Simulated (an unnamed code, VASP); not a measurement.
# Te2Pt (Moncheite): VASP beside the unnamed code

One calculation is typed for both programs; each brings its own data sets and cutoff. How far apart do they land? The cell comes out of the VASP series on this material, whose earlier steps may have relaxed, scaled or displaced it; both programs get it as it stands.

Program: the unnamed code. Level of theory: plane waves, with VASP 6.6.1 beside it; band structure at PBE with D3(BJ) and band structure at PBE with D3(BJ), spin-orbit coupling. Results are calculated unless marked as measured.

### Step 1. Set-up

Symmetry: P-3m1, No. 164, trigonal system. The conventional cell has a = 4.046 Å, b = 4.046 Å, c = 5.124 Å, α = 90.00°, β = 90.00°, γ = 120.00°. Te has 3 Pt at 2.70 Å nearest. Nearest to Pt lie 6 Te at 2.70 Å. Farther neighbours and most contacts between anions are not listed.

### Step 2. VASP: band structure, PBE with D3(BJ)

Levels along a path test the potential and the projectors away from the mesh points.

Lines of VASP's logs that name or quote its potential files are left out.

Contents of INCAR:

```
SYSTEM = Te2Pt
PREC = Accurate
ENCUT = 400
EDIFF = 1E-06
NELM = 100
ISMEAR = 0
SIGMA = 0.05
LREAL = .FALSE.
ALGO = Normal
GGA = PE
IVDW = 12
NBANDS = 24
LORBIT = 11
LWAVE = .FALSE.
LCHARG = .FALSE.
KPAR = 2
```

Contents of POSCAR:

```
Te2Pt
1.0
    4.0457316313      0.0000000000      0.0000000000
   -2.0228658157      3.5037063697      0.0000000000
    0.0000000000      0.0000000000      5.1244101219
Te Pt
2 1
Direct
    0.3333333333      0.6666666667      0.2653140221
    0.6666666667      0.3333333333      0.7346859779
    0.0000000000      0.0000000000      0.0000000000
```

Contents of KPOINTS:

```
Automatic mesh
0
Gamma
6 6 4
0 0 0
```

Contents of KPOINTS_OPT:

```
Line mode
16
Line-mode
Reciprocal
  0.00000000   0.00000000   0.00000000 GAMMA
  0.50000000   0.00000000   0.00000000 M

  0.50000000   0.00000000   0.00000000 M
  0.33333333   0.33333333   0.00000000 K

  0.33333333   0.33333333   0.00000000 K
  0.00000000   0.00000000   0.00000000 GAMMA

  0.00000000   0.00000000   0.00000000 GAMMA
  0.00000000   0.00000000   0.50000000 A

  0.00000000   0.00000000   0.50000000 A
  0.50000000   0.00000000   0.50000000 L

  0.50000000   0.00000000   0.50000000 L
  0.33333333   0.33333333   0.50000000 H

  0.33333333   0.33333333   0.50000000 H
  0.00000000   0.00000000   0.50000000 A

  0.50000000   0.00000000   0.50000000 L
  0.50000000   0.00000000   0.00000000 M

  0.33333333   0.33333333   0.00000000 K
  0.33333333   0.33333333   0.50000000 H
```

The projector-augmented-wave data sets are Te and Pt (PBE family, release 64).

Run with:

```sh
$ mpirun -np 2 vasp_std
```

Numbers of over 12 decimals in the logs are rounded to 6 here.

Output:

```text
[banner, memory and clock lines left out]
running    2 mpi-ranks, on    1 nodes
 distrk:  each k-point on    1 cores,    2 groups
 distr:  one band on    1 cores,    1 groups

 POSCAR found type information on POSCAR TePt
 POSCAR found :  2 types and       3 ions
 LDA part: xc-table for (Slater+PW92), standard interpolation
 POSCAR, INCAR and KPOINTS ok, starting setup
 FFT: planning ... GRIDC
 FFT: planning ... GRID_SOFT
 FFT: planning ... GRID
 WAVECAR not read
 entering main loop
       N       E                     dE             d eps       ncg     rms          rms(c)
DAV:   1     0.805623923812E+02    0.80562E+02   -0.76885E+03  1184   0.625E+02
DAV:   2    -0.104513272359E+02   -0.91014E+02   -0.86847E+02  1408   0.145E+02
DAV:   3    -0.138460785442E+02   -0.33948E+01   -0.33729E+01  1464   0.264E+01
DAV:   4    -0.138875548002E+02   -0.41476E-01   -0.41471E-01  1384   0.335E+00
DAV:   5    -0.138884758106E+02   -0.92101E-03   -0.92097E-03  1472   0.471E-01    0.132E+01
DAV:   6    -0.136363526818E+02    0.25212E+00   -0.15634E+00  1304   0.866E+00    0.840E+00
DAV:   7    -0.135427179970E+02    0.93635E-01   -0.37188E-01  1240   0.483E+00    0.393E+00
DAV:   8    -0.135127612411E+02    0.29957E-01   -0.66700E-02  1416   0.177E+00    0.723E-01
DAV:   9    -0.135123168638E+02    0.44438E-03   -0.45215E-03  1408   0.399E-01    0.317E-01
DAV:  10    -0.135123584326E+02   -0.41569E-04   -0.51420E-04  1424   0.115E-01    0.652E-02
DAV:  11    -0.135123641221E+02   -0.56895E-05   -0.81653E-05  1408   0.376E-02    0.522E-02
DAV:  12    -0.135123668610E+02   -0.27389E-05   -0.33225E-06  1456   0.108E-02    0.269E-02
DAV:  13    -0.135123687699E+02   -0.19089E-05   -0.32294E-06  1344   0.101E-02    0.855E-03
DAV:  14    -0.135123687568E+02    0.13157E-07   -0.37210E-07   880   0.329E-03
   1 F= -.15205074E+02 E0= -.15204644E+02  d E =-.860742E-03
 Start KPOINTS_OPT (optional k-point list driver)
k-point batch [1-24\144]
       N       E                     dE             ncg
DAV:   1     0.411059582194E+04   -0.48469E+04     1168
DAV:   2     0.193582244398E+04   -0.21748E+04     1368
DAV:   3     0.185545584515E+04   -0.80367E+02     1504
DAV:   4     0.185442690141E+04   -0.10289E+01     1320
DAV:   5     0.185440142182E+04   -0.25480E-01     1496
DAV:   6     0.185440056263E+04   -0.85918E-03     1344
DAV:   7     0.185440053055E+04   -0.32083E-04     1496
DAV:   8     0.185440052944E+04   -0.11090E-05     1048
DAV:   9     0.185440052932E+04   -0.11717E-06     1016
[...]
k-point batch [121-144\144]
       N       E                     dE             ncg
DAV:   1     0.403403915254E+04   -0.11254E+05     1168
DAV:   2     0.182077632454E+04   -0.22133E+04     1424
DAV:   3     0.174160168663E+04   -0.79175E+02     1472
DAV:   4     0.174053439349E+04   -0.10673E+01     1456
DAV:   5     0.174050633008E+04   -0.28063E-01     1496
DAV:   6     0.174050538761E+04   -0.94247E-03     1464
DAV:   7     0.174050535234E+04   -0.35269E-04     1480
DAV:   8     0.174050535112E+04   -0.12265E-05     1160
DAV:   9     0.174050535100E+04   -0.11869E-06     1128
```

From OUTCAR (step 2):

```text
ion  position               nearest neighbor table
   1  0.333  0.667  0.265-   3 2.70   3 2.70   3 2.70   2 3.35   2 3.35   2 3.35   2 3.58   2 3.58
                             2 3.58
   2  0.667  0.333  0.735-   3 2.70   3 2.70   3 2.70   1 3.35   1 3.35   1 3.35   1 3.58   1 3.58
                             1 3.58
   3  0.000  0.000  0.000-   1 2.70   2 2.70   2 2.70   1 2.70   2 2.70   1 2.70

  LATTYP: Found a hexagonal cell.
 ALAT       =     4.0457316313
 C/A-ratio  =     1.2666213652

 Subroutine GETGRP returns: Found 12 space group operations
 (whereof 12 operations were pure point group operations)

The static configuration has the point symmetry D_3d.

 Found     24 irreducible k-points:

   k-points           NKPTS =     24   k-points in BZ     NKDIM =     24   number of bands    NBANDS=     24

   dimension x,y,z NGX =    28 NGY =   28 NGZ =   36
   dimension x,y,z NGXF=    56 NGYF=   56 NGZF=   72

   ENCUT  =  400.0 eV  29.40 Ry    5.42 a.u.   6.60  6.60  8.36*2*pi/ulx,y,z

   NELECT =      22.0000    total number of electrons

 k-points in reciprocal lattice and weights: Automatic mesh
   0.00000000  0.00000000  0.00000000       0.007
   0.16666667 -0.00000000  0.00000000       0.042
   0.33333333 -0.00000000  0.00000000       0.042
   0.50000000 -0.00000000  0.00000000       0.021
   0.16666667  0.16666667  0.00000000       0.042
   0.33333333  0.16666667  0.00000000       0.083
   0.33333333  0.33333333  0.00000000       0.014
   0.00000000  0.00000000  0.25000000       0.014
   0.16666667 -0.00000000  0.25000000       0.042
[...]
0.33333333  0.16666667  0.50000000       0.083
   0.33333333  0.33333333  0.50000000       0.014

 average (electrostatic) potential at core
       1 -86.4651       2 -86.4651       3 -65.9570

 E-fermi :   8.8349

 k-point     1 :       0.0000    0.0000    0.0000
  band No.  band energies     occupation
    ...
      6       5.1060      2.00000
      7       5.1060      2.00000
      8       6.1594      2.00000
      9       8.3428      2.00000
     10       8.3428      2.00000
     11       9.6450      0.00000
     12       9.6450      0.00000
     13      10.4203      0.00000
     14      11.4348      0.00000
     15      13.0349      0.00000
    ...

 k-point     2 :       0.1667   -0.0000    0.0000
  band No.  band energies     occupation
    ...
      7       4.9833      2.00000
      8       5.7608      2.00000
      9       6.9670      2.00000
     10       7.5179      2.00000
     11       8.4732      2.00000
     12      10.3465      0.00000
     13      10.7502      0.00000
     14      12.7184      0.00000
     15      13.5915      0.00000
     16      15.1975      0.00000
    ...

 k-point     3 :       0.3333   -0.0000    0.0000
  band No.  band energies     occupation
    ...
      7       4.8902      2.00000
      8       5.3417      2.00000
      9       6.2685      2.00000
     10       6.3394      2.00000
     11       6.9207      2.00000
     12       9.7002      0.00000
     13      11.1464      0.00000
     14      12.6747      0.00000
     15      14.3822      0.00000
     16      14.9170      0.00000
    ...

 Edisp (eV)   -1.69271

  Total       0.00830     0.00830     0.01951    -0.00000     0.00000     0.00000
  in kB       0.18312     0.18312     0.43026    -0.00000     0.00000     0.00000
  external pressure =        0.27 kB  Pullay stress =        0.00 kB

  energy-cutoff  :      400.00
  volume of cell :       72.64
      direct lattice vectors                 reciprocal lattice vectors
     4.045731631  0.000000000  0.000000000     0.247174082  0.142706022  0.000000000
    -2.022865816  3.503706370  0.000000000     0.000000000  0.285412045  0.000000000
     0.000000000  0.000000000  5.124410122     0.000000000  0.000000000  0.195144412

 POSITION                                       TOTAL-FORCE (eV/Angst)
 -----------------------------------------------------------------------------------
     -0.00000      2.33580      1.35958         0.000000     -0.000000     -0.001270
      2.02287      1.16790      3.76483        -0.000000      0.000000      0.001270
      0.00000      0.00000      0.00000         0.000000      0.000000      0.000000
 -----------------------------------------------------------------------------------
    total drift:                                0.000000     -0.000000     -0.000000

  FREE ENERGIE OF THE ION-ELECTRON SYSTEM (eV)
  ---------------------------------------------------
  free  energy   TOTEN  =       -15.2050744302 eV

  energy  without entropy=      -15.2042136882  energy(sigma->0) =      -15.20464406

 total charge
# of ion       s       p       d       tot
------------------------------------------
    1        1.397   1.860   0.073   3.331
    2        1.397   1.860   0.073   3.331
    3        0.671   0.628   8.092   9.391
--------------------------------------------------
tot          3.466   4.347   8.238  16.052

[... 3 further parts left out ...]
```

Spin-orbit coupling is off here; with elements this heavy it splits and shifts levels by tenths of an eV or more.

### Step 3. The unnamed code: band structure, PBE with D3(BJ)

The unnamed code runs on its default PAW (the set named soft_2) files.

The same cell, functional, mesh and smearing now go to the unnamed code, which takes its cutoff from its data sets.

Contents of input.yaml:

```yaml
crystal:
  lattice:
    - [4.0457316313, 0.0, 0.0]
    - [-2.0228658157, 3.5037063697, 0.0]
    - [0.0, 0.0, 5.1244101219]
  atoms:
    - { symbol: Te, position: [0.3333333333, 0.6666666667, 0.2653140221] }
    - { symbol: Te, position: [0.6666666667, 0.3333333333, 0.7346859779] }
    - { symbol: Pt, position: [0.0, 0.0, 0.0] }
hamiltonian:
  xc: pbe
  pseudopotentials: { kind: paw }
  dispersion: d3bj
kpoints:
  mp_grid: { grid: [6, 6, 4] }
  band_path:
    path:
      - [0.0, 0.0, 0.0]
      - [0.13333, 0.0, 0.0]
      - [0.3, 0.0, 0.0]
      - [0.46667, 0.0, 0.0]
      - [0.46667, 0.06667, 0.0]
      - [0.41111, 0.17778, 0.0]
      - [0.35556, 0.28889, 0.0]
      - [0.28889, 0.28889, 0.0]
      - [0.17778, 0.17778, 0.0]
      - [0.06667, 0.06667, 0.0]
      - [0.0, 0.0, 0.03333]
      - [0.0, 0.0, 0.2]
      - [0.0, 0.0, 0.36667]
      - [0.0, 0.0, 0.5]
      - [0.16667, 0.0, 0.5]
      - [0.3, 0.0, 0.5]
      - [0.46667, 0.0, 0.5]
      - [0.46667, 0.06667, 0.5]
      - [0.41111, 0.17778, 0.5]
      - [0.35556, 0.28889, 0.5]
      - [0.28889, 0.28889, 0.5]
      - [0.17778, 0.17778, 0.5]
      - [0.06667, 0.06667, 0.5]
      - [0.5, 0.0, 0.46667]
      - [0.5, 0.0, 0.3]
      - [0.5, 0.0, 0.13333]
      - [0.33333, 0.33333, 0.0]
      - [0.33333, 0.33333, 0.16667]
      - [0.33333, 0.33333, 0.33333]
      - [0.33333, 0.33333, 0.5]
    npoints: 1
scf:
  occupations: { method: gaussian, width: 0.05 }
  n_extra_bands: 7
output:
  forces: true
  stress: true
  eigenvalues: true
```

Run with:

```sh
$ dft run input.yaml --threads 2 --pin off --max-ram 4608MiB --backend cpu --events-out ev --progress --plain --runs-dir out
```

Output:

```text
scf.n_extra_bands = 7 over 25 filled bands (N_el = 50.0): the run solves 32 bands
Engine: dft, aarch64-unknown-linux-gnu
Pseudopotentials: kind: paw
Pseudopotential: Te, paw, valence charge 16, recommended cutoff 420 eV (normal), Te.paw
Pseudopotential: Pt, paw, valence charge 18, recommended cutoff 420 eV (normal), Pt.paw
Functional definition: PBE
  parameter kappa = 0.804
  parameter beta = 0.066725
  exchange = pbe_x(kappa = kappa, mu = beta*pi^2/3)
  correlation = pbe_c(beta = beta)
Crystal: 3 atoms, lattice volume = 72.639 Å³
Basis set: ecut = 420 eV, 1409 PW (Γ), exchange–correlation on 60×60×72 points (8 copies of the dense FFT grid, shifted against one another)
Bands: 32, of which v1, the nominal top of the filled ones, is band 25 counted from 1 (24 counted from 0)
Symmetry: 12 space group operations
Space group: P-3m1 (ITA 164), of the structure as read, at distance tolerance 4.2e-5 Å
k-points: 24 of 144
Non-local potential: Te, projectors of the file, l = 0: 2, l = 1: 2, l = 2: 2, l = 3: 2
Non-local potential: Pt, projectors of the file, l = 0: 3, l = 1: 2, l = 2: 2, l = 3: 1
PAW form: soft (Blöchl's): semilocal exchange-correlation on the pseudo side does not see the compensation charge
PAW one-centre angular grid: Te, 590 points (default); XC on 64 Gauss nodes
PAW one-centre angular grid: Pt, 590 points (default); XC on 64 Gauss nodes
Initial density: superposition of atomic densities (neutral atoms: chi_scale 0, normalization atom), corrected by the library's trained network
Initial wavefunctions: pseudopotential atomic-orbital guess
Functional: x = pbe(κ = 0.804, μ = 0.219515), c = pbe(β = 0.066725)
SCF iter   1: F=—  HF=-26485.736560 eV  |F-HF|=—  |Δ(HF+E_count)|=         —  Δρ=3.45e-3  dr2=7.92e-3  ethr=1.77e-3  ⟨swp⟩=6.8  Hψ=3445  notcnv=0  defer=2
preconditioner: auto → Resta (q_TF=auto, 2.564 Å⁻¹)  ε∞=5.0  [insulator: Δε(μ)=0.142 eV  Ē_g=10.172 eV  σ=0.050 eV  W_gap=0.83  n_scr=22 (ndim 8)  ℏωp=20.4 eV  f_vac=0.010  D(μ)=0.60/eV (n_scr^D=0)  ε∞_Penn≈5.0]
SCF iter   2: F=—  HF=-26485.735624 eV  |F-HF|=—  |Δ(HF+E_count)|=   9.36e-4  Δρ=1.60e-3  dr2=1.57e-3  ethr=1.58e-5  ⟨swp⟩=2.3  Hψ=1236  notcnv=0  defer=20
SCF iter   3: F=—  HF=-26485.735633 eV  |F-HF|=—  |Δ(HF+E_count)|=   9.29e-6  Δρ=2.32e-4  dr2=2.35e-5  ethr=3.15e-6  ⟨swp⟩=2.0  Hψ=940  notcnv=0  defer=20
SCF iter   4: F=—  HF=-26485.735663 eV  |F-HF|=—  |Δ(HF+E_count)|=   3.05e-5  Δρ=5.43e-5  dr2=2.08e-6  ethr=4.69e-8  ⟨swp⟩=2.0  Hψ=1249  notcnv=0  defer=20
SCF iter   5: F=—  HF=-26485.735665 eV  |F-HF|=—  |Δ(HF+E_count)|=   1.87e-6  Δρ=1.44e-5  dr2=1.51e-7  ethr=4.17e-9  ⟨swp⟩=2.0  Hψ=992  notcnv=0  defer=20
SCF iter   6: F=-26485.735665 eV  HF=-26485.735665 eV  |F-HF|=6.51e-9  |Δ(HF+E_count)|=   1.31e-7  Δρ=3.79e-6  dr2=1.28e-8  ethr=2.00e-10  ⟨swp⟩=10.0  Hψ=3494  notcnv=0
SCF 1 converged in 6 iterations: F = -26485.735665 eV  dr2 = 1.28e-8
  greatest PAW one-centre occupation: 1.000 electrons in one spin orbital (limit 2), on the Pt atom at site 2 (counted from 0), in its partial waves of l = 0
NSCF: frozen V_eff on 30 k-points
SCF converged after 6 iterations
Free energy (F): -26485.735665 eV
Harris-Foulkes:  -26485.735665 eV  (|F-HF|=6.51e-9)
Internal energy: -26485.734888 eV  (E = F + TS)
E sigma→0 (E₀):  -26485.735277 eV
Entropy (-TS):   -0.000777 eV (-0.259 meV/atom)
Fermi energy:    13.974783 eV
--- Per-component energies (eV) ---
  E_band       = -688.588704
  E_kinetic    = 1001.687962
  E_local      = -4372.597919  (includes V_loc(G=0)·N_el)
  E_nonlocal   = -421.417061
  E_hartree    = 2333.334641
  E_xc         = -512.028778
  E_vxc        = -513.429680  (∫ρ·V_xc dr)
  E_paw        = -18779.294862  (= ΣΔE_a)
  E_vpaw       = -1049.500273  (= ΣTr[D̂ρ^β])
  E_aug_tail   = -0.000162  (compensation charges beyond the density's cutoff)
  E_ewald      = -5733.725540
  E_disp       = -1.693169  (pairwise vdW)
  E_smearing   = -0.000777  (= −TS)
  E_closure    = 0.000000  (closes the sum)
  Σ components = -26485.735665   (vs F -26485.735665, Δ=0.00e0)
--- Forces (eV/Å), atoms counted from 1 ---
  atom   1  Te    -0.00000000    -0.00000000     0.00141501
  atom   2  Te     0.00000000     0.00000000    -0.00141501
  atom   3  Pt     0.00000000     0.00000000     0.00000000
  max |Σ_I F_I| component: 2.89e-19 eV/Å
--- Stress (GPa, compression-positive) ---
        0.256271       0.000000       0.000000
        0.000000       0.256271      -0.000000
       -0.000000      -0.000000       0.251376
  P = ⅓ Tr σ = 0.2546 GPa (2.546 kbar)
--- Band table (eV; the first three rows and the last of 24) ---
  k-point 0: bands = [... 21 lower, 11.2946, 13.4863, 13.4863, 14.7910, 14.7910, 15.5546, 16.5981, 18.1970, ... 3 higher]
  k-point 1: bands = [... 21 lower, 11.3792, 13.0010, 13.0010, 14.1433, 15.5052, 15.5052, 17.1466, 19.1417, ... 3 higher]
  k-point 2: bands = [... 21 lower, 11.6963, 12.5788, 12.6623, 12.6623, 16.2082, 16.2082, 18.1904, 18.9918, ... 3 higher]
  k-point 23: bands = [... 21 lower, 9.9908, 10.5176, 11.2754, 11.2754, 16.6026, 16.6026, 19.8473, 20.8239, ... 3 higher]
```

The job ended after 2.1 s (2 threads of Arm Neoverse V2, shared host; peak memory 0.36 GiB).

### Step 4. Side by side

Known differences besides the PAW data sets themselves: the data sets hold 50 valence electrons in the unnamed code (default PAW (the set named soft_2) files) and 22 in VASP; the cutoff is 420 eV in the unnamed code and 400 eV in VASP; VASP leaves aspherical gradient terms in its spheres out (LASPH is not set), the unnamed code keeps them. Total energies have different zeros and are not compared.

Compared:

```
      quantity  unnamed  VASP  difference
pressure (GPa)    0.25  0.03       +0.23
```

At this near-relaxed geometry the largest component of a force difference is 3 meV/Å. Levels from 3 eV below to 2 eV above the Fermi level differ by 9 meV r.m.s. and 26 meV at most; each VASP level is matched to the nearest of the unnamed code, which flatters the figure a little.

(Continued in part 2 of 2.)

[Lines on the potential files, build, host, timing and source positions are cut from VASP's logs without a mark.]

[Logs are printed without paths, hosts, clocks, repeated set-up lines and the standing remarks that a program may print on its own settings, such as how far it seeks lower states.]

[Hosts, paths, dates, database ids (printed as entryN), source tags and the programs' standing remarks are cut or masked in the printed files.]
